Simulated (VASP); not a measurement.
# B4C (Pm-3m) in VASP: notebook

Runs on B4C. Level: PBE. Tasks: single point, relaxation of cell and atoms.

Program: VASP 6.6.1. These are calculated values, not measurements. Logs are shortened: lines on timing, memory, paths and dates and some standing lists are left out, and cuts for length are marked.

## (1) The cell of the first run

Symmetry: Pm-3m, No. 221, cubic system. Conventional cell: a = 3.390 Å, b = 3.390 Å, c = 3.390 Å, α = 90.00°, β = 90.00°, γ = 90.00°. B (site symmetry 4/mmm) has 2 C at 1.69 Å within 2.3 Å. B (site symmetry m-3m) has 12 B at 2.40 Å and 8 C at 2.94 Å within 3.2 Å. C (site symmetry m-3m) has 6 B at 1.69 Å within 2.3 Å.

The cell was generated, and may not be a known phase.

## (2) Single point, PBE, collinear spin

INCAR reads:

```
PREC = Accurate
ENCUT = 600
EDIFF = 1E-6
ISMEAR = 0
SIGMA = 0.1
LREAL = False
LASPH = True
NELM = 200
ALGO = Normal
ISIF = 2
LWAVE = False
LCHARG = True
ISPIN = 2
MAGMOM = 0 0 0 0 1
LORBIT = 11
GGA = PE
LELF = True
LVHAR = True
NBANDS = 20
GGA_COMPAT = False
```

KPOINTS reads:

```
regular mesh
0
Gamma
  6 6 6
```

POSCAR reads:

```
B4C
1.0
    3.3899125700      0.0000000000      0.0000000000
    0.0000000000      3.3899125700      0.0000000000
    0.0000000000      0.0000000000      3.3899125700
B C
4 1
Direct
    0.0000000000      0.5000000000      0.5000000000
    0.5000000000      0.5000000000      0.0000000000
    0.5000000000      0.0000000000      0.5000000000
    0.0000000000      0.0000000000      0.0000000000
    0.5000000000      0.5000000000      0.5000000000
```

Potentials or basis: VASP PAW PBE potentials, release 64 (B, C).

Run with:

```sh
$ cat potpaw_PBE.64/B/POTCAR potpaw_PBE.64/C/POTCAR > POTCAR
$ mpirun -np 1 vasp_std > vasp.out
```

OUTCAR:

```text
PREC = Accurate
   ENCUT = 600
   EDIFF = 1E-6
   ISMEAR = 0
   LREAL = False
   LASPH = True
   NELM = 200
   ISIF = 2
   ISPIN = 2
   LORBIT = 11
   GGA = PE

 ion  position               nearest neighbor table
   1  0.000  0.500  0.500-   5 1.69   5 1.69
   2  0.500  0.500  0.000-   5 1.69   5 1.69
   3  0.500  0.000  0.500-   5 1.69   5 1.69
   4  0.000  0.000  0.000-
   5  0.500  0.500  0.500-   1 1.69   2 1.69   3 1.69   2 1.69   3 1.69   1 1.69

  LATTYP: Found a simple cubic cell.
 ALAT       =     3.3899125700

  Lattice vectors:

 A1 = (   3.3899125700,   0.0000000000,   0.0000000000)
 A2 = (   0.0000000000,   3.3899125700,   0.0000000000)
 A3 = (   0.0000000000,   0.0000000000,   3.3899125700)

Analysis of symmetry for initial positions (statically):
=====================================================================
 Subroutine PRICEL returns:
 Original cell was already a primitive cell.

 Routine SETGRP: Setting up the symmetry group for a
 simple cubic supercell.

 Subroutine GETGRP returns: Found 48 space group operations
 (whereof 48 operations were pure point group operations)
 out of a pool of 48 trial point group operations.

The static configuration has the point symmetry O_h .

Analysis of symmetry for dynamics (positions and initial velocities):
=====================================================================
 Subroutine PRICEL returns:
 Original cell was already a primitive cell.

 Routine SETGRP: Setting up the symmetry group for a
 simple cubic supercell.

 Subroutine GETGRP returns: Found 48 space group operations
 (whereof 48 operations were pure point group operations)
 out of a pool of 48 trial point group operations.

The dynamic configuration has the point symmetry O_h .

Analysis of structural, dynamic, and magnetic symmetry:
=====================================================================
 Subroutine PRICEL returns:
 Original cell was already a primitive cell.

 Routine SETGRP: Setting up the symmetry group for a
 simple cubic supercell.

 Subroutine GETGRP returns: Found 48 space group operations
 (whereof 48 operations were pure point group operations)
 out of a pool of 48 trial point group operations.

The overall configuration has the point symmetry O_h .

 Subroutine INISYM returns: Found 48 space group operations
 (whereof 48 operations are pure point group operations),
 and found     1 'primitive' translations

----------------------------------------------------------------------------------------

                                     Primitive cell

  volume of cell :      38.9552

  direct lattice vectors                    reciprocal lattice vectors
     3.389912570  0.000000000  0.000000000     0.294992859  0.000000000  0.000000000
     0.000000000  3.389912570  0.000000000     0.000000000  0.294992859  0.000000000
     0.000000000  0.000000000  3.389912570     0.000000000  0.000000000  0.294992859

  length of vectors
     3.389912570  3.389912570  3.389912570     0.294992859  0.294992859  0.294992859

  position of ions in fractional coordinates (direct lattice)
     0.000000000  0.500000000  0.500000000
     0.500000000  0.500000000  0.000000000
     0.500000000  0.000000000  0.500000000
     0.000000000  0.000000000  0.000000000
     0.500000000  0.500000000  0.500000000

  ion indices of the primitive-cell ions
   primitive index   ion index
                 1           1
                 2           2
                 3           3
                 4           4
                 5           5

----------------------------------------------------------------------------------------

 KPOINTS: regular mesh

Automatic generation of k-mesh.
 Grid dimensions read from file:
 generate k-points for:    6    6    6

 Generating k-lattice:

  Cartesian coordinates                     Fractional coordinates (reciprocal lattice)
     0.049165476  0.000000000  0.000000000     0.166666667  0.000000000  0.000000000
     0.000000000  0.049165476  0.000000000     0.000000000  0.166666667  0.000000000
     0.000000000  0.000000000  0.049165476     0.000000000  0.000000000  0.166666667

  Length of vectors
     0.049165476  0.049165476  0.049165476

  Shift w.r.t. Gamma in fractional coordinates (k-lattice)
     0.000000000  0.000000000  0.000000000

 Subroutine IBZKPT returns following result:
 ===========================================

 Found     20 irreducible k-points:

 Following reciprocal coordinates:
            Coordinates               Weight
  0.000000  0.000000  0.000000      1.000000
  0.166667  0.000000  0.000000      6.000000
  0.333333  0.000000  0.000000      6.000000
  0.500000  0.000000  0.000000      3.000000
  0.166667  0.166667  0.000000     12.000000
  0.333333  0.166667  0.000000     24.000000
[... 12 lines left out ...]
  0.500000  0.500000  0.333333      6.000000
  0.500000  0.500000  0.500000      1.000000
   k-points           NKPTS =     20   k-points in BZ     NKDIM =     20   number of bands    NBANDS=     20
   number of dos      NEDOS =    301   number of ions     NIONS =      5
   total plane-waves  NPLWV =  21952
   dimension x,y,z NGX =    28 NGY =   28 NGZ =   28
   dimension x,y,z NGXF=    56 NGYF=   56 NGZF=   56
   ions per type =               4   1
   NGX,Y,Z   is equivalent  to a cutoff of  13.73, 13.73, 13.73 a.u.
   NGXF,Y,Z  is equivalent  to a cutoff of  27.46, 27.46, 27.46 a.u.
 SYSTEM =  unknown system
   PREC   = accura    normal or accurate (medium, high low for compatibility)
   ISTART =      0    job   : 0-new  1-cont  2-samecut
   ICHARG =      2    charge: 1-file 2-atom 10-const
   ISPIN  =      2    spin polarized calculation?
   LNONCOLLINEAR =      F non collinear calculations
   LSORBIT =      F    spin-orbit coupling
   LASPH  =      T    aspherical Exc in radial PAW
   ENCUT  =  600.0 eV  44.10 Ry    6.64 a.u.   6.77  6.77  6.77*2*pi/ulx,y,z
   NELM   =    200;   NELMIN=  2; NELMDL= -5     # of ELM steps
   EDIFF  = 0.1E-05   stopping-criterion for ELM
   LREAL  =      F    real-space projection
   EDIFFG = 0.1E-04   stopping-criterion for IOM
   NSW    =      0    number of steps for IOM
   IBRION =     -1    ionic relax: 0-MD 1-quasi-New 2-CG
   NFREE  =      0    steps in history (QN), initial steepest desc. (CG)
   ISIF   =      2    stress and relaxation
   ISYM   =      2    0-nonsym 1-usesym 2-fastsym
   POTIM  = 0.5000    time-step for ionic-motion
   TEBEG  =    0.0;   TEEND  =   0.0 temperature during run
   PSTRESS=    0.0 pullay stress
   NELECT =      16.0000    total number of electrons
   NUPDOWN=      -1.0000    fix difference up-down
   EMIN   =  10.00;   EMAX   =-10.00  energy-range for DOS
   EFERMI =   0.00;   METHOD = LEGACY
   ISMEAR =     0;   SIGMA  =   0.10  broadening in eV -4-tet -1-fermi 0-gaus
   EFERMI_NEDOS =   21; number of points for ismear=-14 and -15
   IALGO  =     38    algorithm
   IMIX   =      4    mixing-type and parameters
     AMIX     =   0.40;   BMIX     =  1.00
     AMIX_MAG =   1.60;   BMIX_MAG =  1.00
  volume/ion in A,a.u.               =       7.79        52.58
  Fermi-wavevector in a.u.,A,eV,Ry     =   1.216913  2.299633 20.148570  1.480878
  Thomas-Fermi vector in A             =   2.352251
   LORBIT       =     11    0 simple, 1 ext, 2 COOP (PROOUT), +10 PAW based schemes
   GGA     = PE    functional components
   LHFCALC =     F    Hartree Fock is set to
   AEXX    =    0.0000 exact exchange contribution
   IVDW    =     0    specifies the selected vdW correction
   LEPSILON=     F    determine dielectric tensor
   LRPA    =     F    only Hartree local field effects (RPA)
 spin polarized calculation
 Gauss-broadening in eV      SIGMA  =   0.10
  energy-cutoff  :      600.00
  volume of cell :       38.96
 maximum number of plane-waves:      1328
 NGX is ok and might be reduce to    28
   NGX = 13   NGY = 13   NGZ = 13

 number of electron      16.0000001 magnetization       0.0022984

 Free energy of the ion-electron system (eV)
  ---------------------------------------------------
  ext. energy  EPLUGINS =         0.00000000
  ---------------------------------------------------
  free energy    TOTEN  =       -25.64273776 eV

  energy without entropy =      -25.62297833  energy(sigma->0) =      -25.63285805

 E-fermi :   6.9043     XC(G=0): -11.8028

 val. band max:        6.8787622026   @ k =   0.1667   0.1667   0.0000
 cond. band min:       6.9287761887   @ k =   0.3333   0.1667   0.1667
 fundamental gap:      0.0500139861
 Fermi energy:         6.9043217805

 spin component 1

 k-point     1 :       0.0000    0.0000    0.0000
  band No.  band energies     occupation
      1     -10.6766      1.00000
      2      -1.6670      1.00000
      3      -1.6670      1.00000
      4      -1.6670      1.00000
      5       0.6828      1.00000
      6       4.5180      1.00000
[... 12 lines left out ...]
     19      18.4626      0.00000
[... 420 lines left out ...]
      3      -2.4386      1.00000
      4      -2.4386      1.00000
      5       0.4380      1.00000
      6       0.4380      1.00000
[... 12 lines left out ...]
     19      15.3142      0.00000
     20      20.8780      0.00000
 Fermi energy:         6.9043217805

 spin component 2

 k-point     1 :       0.0000    0.0000    0.0000
  band No.  band energies     occupation
      1     -10.6759      1.00000
      2      -1.6664      1.00000
      3      -1.6664      1.00000
      4      -1.6664      1.00000
      5       0.6835      1.00000
      6       4.5190      1.00000
[... 12 lines left out ...]
     19      18.4632      0.00000
[... 421 lines left out ...]
      4      -2.4378      1.00000
      5       0.4388      1.00000
      6       0.4388      1.00000
[... 12 lines left out ...]
     19      15.3151      0.00000
     20      20.8786      0.00000

------------------------ aborting loop because EDIFF is reached ----------------------------------------

  FORCE on cell =-STRESS in cart. coord.  units (eV):
  Direction    XX          YY          ZZ          XY          YZ          ZX
  --------------------------------------------------------------------------------------
  -------------------------------------------------------------------------------------
  Total       -3.6504347     -3.6504347     -3.6504347     -0.0000000     -0.0000000      0.0000000
  in kB     -150.1376723   -150.1376723   -150.1376723     -0.0000000     -0.0000000      0.0000000
  external PRESSURE =    -150.1376723 kB  Pullay stress =       0.0000000 kB

 VOLUME and BASIS-vectors are now :
 -----------------------------------------------------------------------------
  energy-cutoff  :      600.00
  volume of cell :       38.96
      direct lattice vectors                 reciprocal lattice vectors
     3.389912570  0.000000000  0.000000000     0.294992859  0.000000000  0.000000000
     0.000000000  3.389912570  0.000000000     0.000000000  0.294992859  0.000000000
     0.000000000  0.000000000  3.389912570     0.000000000  0.000000000  0.294992859

 POSITION                                       TOTAL-FORCE (eV/Angst)
 -----------------------------------------------------------------------------------
      0.00000      1.69496      1.69496         0.000000      0.000000      0.000000
      1.69496      1.69496      0.00000         0.000000      0.000000      0.000000
      1.69496      0.00000      1.69496         0.000000      0.000000      0.000000
      0.00000      0.00000      0.00000         0.000000      0.000000      0.000000
      1.69496      1.69496      1.69496         0.000000      0.000000      0.000000
 -----------------------------------------------------------------------------------
    total drift:                                0.000000      0.000000      0.000000

  FREE ENERGIE OF THE ION-ELECTRON SYSTEM (eV)
  ---------------------------------------------------
  free  energy   TOTEN  =       -25.6427377638 eV

  energy  without entropy=      -25.6229783342  energy(sigma->0) =      -25.63285805

 total charge

# of ion       s       p       d       tot
------------------------------------------
    1        0.700   0.889   0.000   1.589
    2        0.700   0.889   0.000   1.589
    3        0.700   0.889   0.000   1.589
    4        0.710   0.817   0.000   1.528
    5        0.865   1.666   0.000   2.531
--------------------------------------------------
tot          3.674   5.150   0.000   8.825

 magnetization (x)

# of ion       s       p       d       tot
------------------------------------------
    1        0.000   0.000   0.000   0.000
    2        0.000   0.000   0.000   0.000
    3        0.000   0.000   0.000   0.000
    4        0.000   0.000   0.000   0.000
    5        0.000   0.000   0.000   0.000
--------------------------------------------------
tot          0.000   0.001   0.000   0.001
```

Wall time 29 s (1 thread of Intel Xeon (Emerald Rapids), shared host); peak memory 0.18 GiB.

What came out:

* Free energy: -25.6427 eV
* Pressure: -15.0 GPa
* Band gap on the k mesh: zero (filled and empty bands overlap)
* Net moment: 0.00 μB per cell
* Valence electrons inside the program's atomic spheres: B 1.59, 1.53 (each value once); C 2.53

Levels at points of the mesh, in eV from the Fermi level:
Spin up:
```
           k point  band 4  band 5  band 6  band 7  band 8  band 9  band 10  band 11  band 12  band 13
(0.00, 0.00, 0.00)   -8.57   -6.22   -2.39   -2.39    0.50    0.50     0.50     3.73     3.73     3.73
(0.50, 0.00, 0.00)   -7.64   -3.64   -2.90   -1.72   -1.72   -0.95     0.62     3.64     3.64     5.81
(0.50, 0.50, 0.00)   -8.40   -6.90   -0.71   -0.31   -0.31    0.53     0.53     1.76     2.47     5.28
(0.50, 0.50, 0.50)   -9.34   -6.47   -6.47   -6.47   -4.67    5.50     5.50     7.33     7.33     7.33
```
Spin down:
```
           k point  band 6  band 7  band 8  band 9  band 10  band 11
(0.00, 0.00, 0.00)   -2.39   -2.39    0.51    0.51     0.51     3.73
(0.50, 0.00, 0.00)   -2.90   -1.72   -1.72   -0.95     0.62     3.64
(0.50, 0.50, 0.00)   -0.71   -0.31   -0.31    0.53     0.53     1.76
(0.50, 0.50, 0.50)   -6.47   -6.47   -4.67    5.50     5.50     7.33
```

Caveat: the cell stands under tension.

(Continued in part 2 of 3.)

The gap in the log of VASP goes by the Fermi energy; the results here count the filled bands.